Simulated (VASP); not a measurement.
# BaFeO3 (Pm-3m) in VASP: single point with PBEsol+U

Aim: the single point of BaFeO3 with PBEsol+U.

Program: VASP 6.6.1. These are calculated values, not measurements. Logs are shortened: lines on timing, memory, paths and dates and some standing lists are left out, and cuts for length are marked.

## Step 1: Starting point

The structure is cubic, space group Pm-3m (No. 221). The conventional cell has a = 3.952 Å, b = 3.952 Å, c = 3.952 Å, α = 90.00°, β = 90.00°, γ = 90.00°. Around Ba (site symmetry m-3m) lie 12 O at 2.79 Å. Fe (site symmetry m-3m) has 6 O at 1.98 Å as nearest neighbours. O (site symmetry 4/mmm) is surrounded by 2 Fe at 1.98 Å.

The cell is a database's computed one.

## Step 2: Single point, PBEsol+U, collinear spin, typed start

INCAR reads:

```
SYSTEM = BaFeO3
PREC = Accurate
ENCUT = 520
EDIFF = 1E-6
ISMEAR = -1
SIGMA = 0.1
LREAL = .FALSE.
LASPH = .TRUE.
NELM = 150
ALGO = Normal
ISIF = 2
LWAVE = .FALSE.
LCHARG = .FALSE.
ISPIN = 2
MAGMOM = 0 4 0 0 0
LORBIT = 11
LMAXMIX = 4
LDAU = .TRUE.
LDAUTYPE = 2
LDAUL = -1 2 -1
LDAUU = 0 4.5 0
LDAUJ = 0 0 0
LDAUPRINT = 1
GGA = PS
NBANDS = 30
```

KPOINTS reads:

```
regular mesh
0
G
  8 8 8
  0 0 0
```

POSCAR reads:

```
BaFeO3
1.0
    3.9515666733      0.0000000000      0.0000000000
    0.0000000000      3.9515666733      0.0000000000
    0.0000000000      0.0000000000      3.9515666733
Ba Fe O
1 1 3
Direct
    0.0000000000      0.0000000000      0.0000000000
    0.5000000000      0.5000000000      0.5000000000
    0.0000000000      0.5000000000      0.5000000000
    0.5000000000      0.0000000000      0.5000000000
    0.5000000000      0.5000000000      0.0000000000
```

Potentials or basis: VASP PAW PBE potentials, release 64 (Ba_sv, Fe, O).

Launch:

```console
cat potpaw_PBE.64/Ba_sv/POTCAR potpaw_PBE.64/Fe/POTCAR potpaw_PBE.64/O/POTCAR > POTCAR
mpirun -np 1 vasp_std > vasp.out
```

OUTCAR:

```text
SYSTEM = BaFeO3
   PREC = Accurate
   ENCUT = 520
   EDIFF = 1E-6
   ISMEAR = -1
   LREAL = .FALSE.
   LASPH = .TRUE.
   NELM = 150
   ISIF = 2
   ISPIN = 2
   LORBIT = 11
   GGA = PS

 ion  position               nearest neighbor table
   1  0.000  0.000  0.000-   3 2.79   4 2.79   5 2.79   3 2.79   4 2.79   3 2.79   5 2.79   3 2.79
                             4 2.79   5 2.79   4 2.79   5 2.79   2 3.42   2 3.42   2 3.42   2 3.42
   2  0.500  0.500  0.500-   3 1.98   4 1.98   5 1.98   5 1.98   4 1.98   3 1.98   1 3.42   1 3.42
                             1 3.42   1 3.42   1 3.42   1 3.42   1 3.42   1 3.42
   3  0.000  0.500  0.500-   2 1.98   2 1.98   1 2.79   1 2.79   1 2.79   1 2.79
   4  0.500  0.000  0.500-   2 1.98   2 1.98   1 2.79   1 2.79   1 2.79   1 2.79
   5  0.500  0.500  0.000-   2 1.98   2 1.98   1 2.79   1 2.79   1 2.79   1 2.79

  LATTYP: Found a simple cubic cell.
 ALAT       =     3.9515666733

  Lattice vectors:

 A1 = (   3.9515666733,   0.0000000000,   0.0000000000)
 A2 = (   0.0000000000,   3.9515666733,   0.0000000000)
 A3 = (   0.0000000000,   0.0000000000,   3.9515666733)

Analysis of symmetry for initial positions (statically):
=====================================================================
 Subroutine PRICEL returns:
 Original cell was already a primitive cell.

 Routine SETGRP: Setting up the symmetry group for a
 simple cubic supercell.

 Subroutine GETGRP returns: Found 48 space group operations
 (whereof 48 operations were pure point group operations)
 out of a pool of 48 trial point group operations.

The static configuration has the point symmetry O_h .

Analysis of symmetry for dynamics (positions and initial velocities):
=====================================================================
 Subroutine PRICEL returns:
 Original cell was already a primitive cell.

 Routine SETGRP: Setting up the symmetry group for a
 simple cubic supercell.

 Subroutine GETGRP returns: Found 48 space group operations
 (whereof 48 operations were pure point group operations)
 out of a pool of 48 trial point group operations.

The dynamic configuration has the point symmetry O_h .

Analysis of structural, dynamic, and magnetic symmetry:
=====================================================================
 Subroutine PRICEL returns:
 Original cell was already a primitive cell.

 Routine SETGRP: Setting up the symmetry group for a
 simple cubic supercell.

 Subroutine GETGRP returns: Found 48 space group operations
 (whereof 48 operations were pure point group operations)
 out of a pool of 48 trial point group operations.

The overall configuration has the point symmetry O_h .

 Subroutine INISYM returns: Found 48 space group operations
 (whereof 48 operations are pure point group operations),
 and found     1 'primitive' translations

----------------------------------------------------------------------------------------

                                     Primitive cell

  volume of cell :      61.7032

  direct lattice vectors                    reciprocal lattice vectors
     3.951566673  0.000000000  0.000000000     0.253064185  0.000000000  0.000000000
     0.000000000  3.951566673  0.000000000     0.000000000  0.253064185  0.000000000
     0.000000000  0.000000000  3.951566673     0.000000000  0.000000000  0.253064185

  length of vectors
     3.951566673  3.951566673  3.951566673     0.253064185  0.253064185  0.253064185

  position of ions in fractional coordinates (direct lattice)
     0.000000000  0.000000000  0.000000000
     0.500000000  0.500000000  0.500000000
     0.000000000  0.500000000  0.500000000
     0.500000000  0.000000000  0.500000000
     0.500000000  0.500000000  0.000000000

[... 85 lines left out ...]
   ISIF   =      2    stress and relaxation
   ISYM   =      2    0-nonsym 1-usesym 2-fastsym
   POTIM  = 0.5000    time-step for ionic-motion
   TEBEG  =    0.0;   TEEND  =   0.0 temperature during run
   PSTRESS=    0.0 pullay stress
   NELECT =      36.0000    total number of electrons
   NUPDOWN=      -1.0000    fix difference up-down
   EMIN   =  10.00;   EMAX   =-10.00  energy-range for DOS
   EFERMI =   0.00;   METHOD = LEGACY
   ISMEAR =    -1;   SIGMA  =   0.10  broadening in eV -4-tet -1-fermi 0-gaus
   EFERMI_NEDOS =   21; number of points for ismear=-14 and -15
   IALGO  =     38    algorithm
   IMIX   =      4    mixing-type and parameters
     AMIX     =   0.40;   BMIX     =  1.00
     AMIX_MAG =   1.60;   BMIX_MAG =  1.00
  volume/ion in A,a.u.               =      12.34        83.28
  Fermi-wavevector in a.u.,A,eV,Ry     =   1.367959  2.585067 25.460736  1.871311
  Thomas-Fermi vector in A             =   2.493965
   LORBIT       =     11    0 simple, 1 ext, 2 COOP (PROOUT), +10 PAW based schemes
 LDA+U is selected, type is set to LDAUTYPE =  2
   angular momentum for each species LDAUL =    -1    2   -1
   U (eV)           for each species LDAUU =   0.0  4.5  0.0
   J (eV)           for each species LDAUJ =   0.0  0.0  0.0
   GGA     = PS    functional components
   LHFCALC =     F    Hartree Fock is set to
   AEXX    =    0.0000 exact exchange contribution
   IVDW    =     0    specifies the selected vdW correction
   LEPSILON=     F    determine dielectric tensor
   LRPA    =     F    only Hartree local field effects (RPA)
 spin polarized calculation
  energy-cutoff  :      520.00
  volume of cell :       61.70
 maximum number of plane-waves:      1682
 NGX is ok and might be reduce to    30
   NGX = 15   NGY = 15   NGZ = 15

atom =   2  type =  2  l = 2

 onsite density matrix

spin component  1

  0.9875 -0.0000  0.0000 -0.0000  0.0000
 -0.0000  0.9875  0.0000  0.0000  0.0000
  0.0000  0.0000  0.9465  0.0000 -0.0000
 -0.0000  0.0000  0.0000  0.9875  0.0000
  0.0000  0.0000 -0.0000  0.0000  0.9465

spin component  2

  0.1408  0.0000 -0.0000  0.0000 -0.0000
  0.0000  0.1408 -0.0000 -0.0000 -0.0000
 -0.0000 -0.0000  0.2952  0.0000  0.0000
  0.0000 -0.0000  0.0000  0.1408 -0.0000
 -0.0000 -0.0000  0.0000 -0.0000  0.2952

 occupancies and eigenvectors

  o =  0.1408  v =  0.0000  0.0000  0.0000  0.0000  0.0000  0.0000 -0.0242 -0.0000  0.9997  0.0000      0.0000  0.0000  0.0000  0.0000  0.0000  0.0000  0.0000  0.0000  0.0000  0.0000
  o =  0.1408  v =  0.0000  0.0000  0.0000  0.0000  0.0000  1.0000  0.0000  0.0000  0.0000  0.0000      0.0000  0.0000  0.0000  0.0000  0.0000  0.0000  0.0000  0.0000  0.0000  0.0000
  o =  0.1408  v =  0.0000  0.0000  0.0000  0.0000  0.0000  0.0000  0.9997 -0.0000  0.0242 -0.0000      0.0000  0.0000  0.0000  0.0000  0.0000  0.0000  0.0000  0.0000  0.0000  0.0000
  o =  0.2952  v =  0.0000  0.0000  0.0000  0.0000  0.0000  0.0000  0.0000 -0.9999 -0.0000  0.0147      0.0000  0.0000  0.0000  0.0000  0.0000  0.0000  0.0000  0.0000  0.0000  0.0000
  o =  0.2952  v =  0.0000  0.0000  0.0000  0.0000  0.0000  0.0000  0.0000  0.0147 -0.0000  0.9999      0.0000  0.0000  0.0000  0.0000  0.0000  0.0000  0.0000  0.0000  0.0000  0.0000
  o =  0.9465  v =  0.0000  0.0000  0.0520 -0.0000  0.9986  0.0000  0.0000  0.0000  0.0000  0.0000      0.0000  0.0000  0.0000  0.0000  0.0000  0.0000  0.0000  0.0000  0.0000  0.0000
  o =  0.9465  v =  0.0000 -0.0000  0.9986  0.0000 -0.0520  0.0000  0.0000  0.0000  0.0000  0.0000      0.0000  0.0000  0.0000  0.0000  0.0000  0.0000  0.0000  0.0000  0.0000  0.0000
  o =  0.9875  v =  0.0000 -0.9987 -0.0000  0.0506  0.0000  0.0000  0.0000  0.0000  0.0000  0.0000      0.0000  0.0000  0.0000  0.0000  0.0000  0.0000  0.0000  0.0000  0.0000  0.0000
  o =  0.9875  v =  0.0000  0.0506 -0.0000  0.9987  0.0000  0.0000  0.0000  0.0000  0.0000  0.0000      0.0000  0.0000  0.0000  0.0000  0.0000  0.0000  0.0000  0.0000  0.0000  0.0000
  o =  0.9875  v =  1.0000  0.0000  0.0000  0.0000  0.0000  0.0000  0.0000  0.0000  0.0000  0.0000      0.0000  0.0000  0.0000  0.0000  0.0000  0.0000  0.0000  0.0000  0.0000  0.0000

 number of electron      35.9999996 magnetization       4.2063591

 Free energy of the ion-electron system (eV)
  ---------------------------------------------------
  ext. energy  EPLUGINS =         0.00000000
  ---------------------------------------------------
  free energy    TOTEN  =       -33.75731917 eV

  energy without entropy =      -33.69597553  energy(sigma->0) =      -33.72664735

 E-fermi :   2.8039     XC(G=0): -11.6015

 val. band max:        2.8018888491   @ k =   0.3750   0.2500   0.2500
 cond. band min:       2.8284976274   @ k =   0.5000   0.5000   0.2500
 fundamental gap:      0.0266087783
 Fermi energy:         2.8038568852

 spin component 1

 k-point     1 :       0.0000    0.0000    0.0000
  band No.  band energies     occupation
      1     -21.7574      1.00000
      2     -14.6262      1.00000
      3     -13.7468      1.00000
      4     -13.7468      1.00000
      5      -6.9838      1.00000
      6      -6.9838      1.00000
[... 1577 lines left out ...]
     29      16.7485      0.00000
     30      16.8432      0.00000

 [... further k-points ...]
[... 5 lines left out ...]
  --------------------------------------------------------------------------------------
  -------------------------------------------------------------------------------------
  Total        0.1457506      0.1457506      0.1457506      0.0000000     -0.0000000      0.0000000
  in kB        3.7845381      3.7845381      3.7845381      0.0000000     -0.0000000      0.0000000
  external PRESSURE =       3.7845381 kB  Pullay stress =       0.0000000 kB

 VOLUME and BASIS-vectors are now :
 -----------------------------------------------------------------------------
  energy-cutoff  :      520.00
  volume of cell :       61.70
      direct lattice vectors                 reciprocal lattice vectors
     3.951566673  0.000000000  0.000000000     0.253064185  0.000000000  0.000000000
     0.000000000  3.951566673  0.000000000     0.000000000  0.253064185  0.000000000
     0.000000000  0.000000000  3.951566673     0.000000000  0.000000000  0.253064185

 POSITION                                       TOTAL-FORCE (eV/Angst)
 -----------------------------------------------------------------------------------
      0.00000      0.00000      0.00000         0.000000      0.000000      0.000000
      1.97578      1.97578      1.97578         0.000000      0.000000      0.000000
      0.00000      1.97578      1.97578         0.000000      0.000000      0.000000
      1.97578      0.00000      1.97578         0.000000      0.000000      0.000000
      1.97578      1.97578      0.00000         0.000000      0.000000      0.000000
 -----------------------------------------------------------------------------------
    total drift:                                0.000000      0.000000     -0.000000

  FREE ENERGIE OF THE ION-ELECTRON SYSTEM (eV)
  ---------------------------------------------------
  free  energy   TOTEN  =       -33.7573191734 eV

  energy  without entropy=      -33.6959755335  energy(sigma->0) =      -33.72664735

 total charge

# of ion       s       p       d       tot
------------------------------------------
    1        2.006   5.638   0.353   7.997
    2        0.410   0.622   5.841   6.872
    3        1.564   3.394   0.000   4.957
    4        1.564   3.394   0.000   4.957
    5        1.564   3.394   0.000   4.957
--------------------------------------------------
tot          7.107  16.441   6.194  29.742

 magnetization (x)

# of ion       s       p       d       tot
------------------------------------------
    1        0.001   0.002   0.005   0.009
    2        0.030   0.031   3.840   3.901
    3        0.010   0.064   0.000   0.074
    4        0.010   0.064   0.000   0.074
    5        0.010   0.064   0.000   0.074
--------------------------------------------------
tot          0.061   0.225   3.845   4.131
```

Run time: 85 s. Hardware: 1 thread of Intel Xeon 6975P-C (Granite Rapids), shared host; peak memory 0.25 GiB.

Results:

| Property | Result |
| --- | --- |
| Free energy | -33.7573 eV |
| Pressure | 0.4 GPa |
| Band gap on the k mesh | none (metal or under the smearing width) |
| Net moment | 4.21 μB per cell |
| Site moments | Ba +0.01; Fe +3.90; O +0.07 μB |
| Valence electrons inside the program's atomic spheres | Ba 8.00; Fe 6.87; O 4.96 |

Levels at points of the mesh, in eV from the Fermi level:
Spin up:
```csv
k point,band 17,band 18,band 19,band 20,band 21,band 22,band 23,band 24
"(0.00, 0.00, 0.00)",-1.29,-1.29,-0.31,-0.31,-0.31,5.09,5.09,6.77
"(0.50, 0.00, 0.00)",-1.11,-1.11,-0.98,-0.82,-0.82,7.19,7.81,8.52
"(0.50, 0.50, 0.00)",-1.59,-1.03,-1.03,-0.27,1.34,8.04,8.34,9.97
"(0.50, 0.50, 0.50)",-0.18,-0.18,-0.18,1.35,1.35,6.73,6.73,6.73
```
Spin down:
| k point | band 13 | band 14 | band 15 | band 16 | band 17 | band 18 | band 19 | band 20 |
| --- | --- | --- | --- | --- | --- | --- | --- | --- |
| (0.00, 0.00, 0.00) | -1.05 | -0.15 | -0.15 | -0.15 | 1.07 | 1.07 | 1.07 | 1.46 |
| (0.50, 0.00, 0.00) | -1.69 | -1.69 | -0.96 | -0.96 | 1.15 | 1.47 | 2.36 | 2.36 |
| (0.50, 0.50, 0.00) | -2.60 | -0.80 | -0.80 | -0.02 | 2.10 | 2.32 | 2.32 | 2.53 |
| (0.50, 0.50, 0.50) | -2.14 | 0.07 | 0.07 | 0.07 | 2.79 | 2.79 | 2.79 | 4.78 |

Eigenvalues of the final occupation matrices:
```tsv
site	spin	trace	eigenvalues
site 2 d	1	4.86	0.95 0.95 0.99 0.99 0.99
site 2 d	2	1.01	0.14 0.14 0.14 0.30 0.30
```

Caveat: the PAW data sets were made with another functional, which shifts forces and pressure a little; a cell with one magnetic atom can't hold antiferromagnetic order, which such compounds often take. The run has no spin-orbit coupling, so splittings on Ba are missing.
